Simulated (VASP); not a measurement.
A run of VASP 6.6.1 is set up as follows.

File INCAR:

```
SYSTEM = Ti2AlC
PREC = Accurate ; ENCUT = 520
EDIFF = 1E-7 ; ISMEAR = -1
SIGMA = 0.05 ; LREAL = .False.
LASPH = .True. ; NELM = 60
ALGO = Normal ; ISIF = 2
LWAVE = .False. ; LCHARG = .True.
GGA = PS ; LVHAR = .True.
NBANDS = 41 ; KPAR = 2
```

The input KPOINTS:

```
regular mesh
0
Gamma
  10 10 2
  0 0 0
```

The input POSCAR:

```
Ti2AlC
1.0
    3.0574483753      0.0000000000      0.0000000000
   -1.5287241877      2.6478279638      0.0000000000
    0.0000000000      0.0000000000     13.6859801900
Ti Al C
4 2 2
Direct
    0.3333333333      0.6666666667      0.4159868900
    0.6666666667      0.3333333333      0.9159868900
    0.6666666667      0.3333333333      0.5840131100
    0.3333333333      0.6666666667      0.0840131100
    0.6666666667      0.3333333333      0.2500000000
    0.3333333333      0.6666666667      0.7500000000
    0.0000000000      0.0000000000      0.5000000000
    0.0000000000      0.0000000000      0.0000000000
```

Potentials or basis: VASP PAW PBE potentials, release 64 (Ti_sv, Al, C).

Run with:

```console
$ cat potpaw_PBE.64/Ti_sv/POTCAR potpaw_PBE.64/Al/POTCAR potpaw_PBE.64/C/POTCAR > POTCAR
$ mpirun -np 2 vasp_std > vasp.out
```

Task: Predict the pressure.

Result: -3.1 GPa.

Task: Estimate the band gap on the k mesh.

Result: None (metal or under the smearing width).

Task: Estimate the largest force.

Result: 0.332 eV/Å.

Stress tensor (GPa, compression positive):
```
-3.18  0.00  0.00
 0.00 -3.18  0.00
 0.00  0.00 -3.01
```

Caveat: the PAW data sets were made with another functional, which shifts forces and pressure a little.

Run time: the PBEsol single point behind this (8 atoms in its input) took 85 s of wall time on 2 MPI ranks of Intel Xeon Platinum 8259CL (Skylake/Cascade Lake). The host was shared with other jobs.
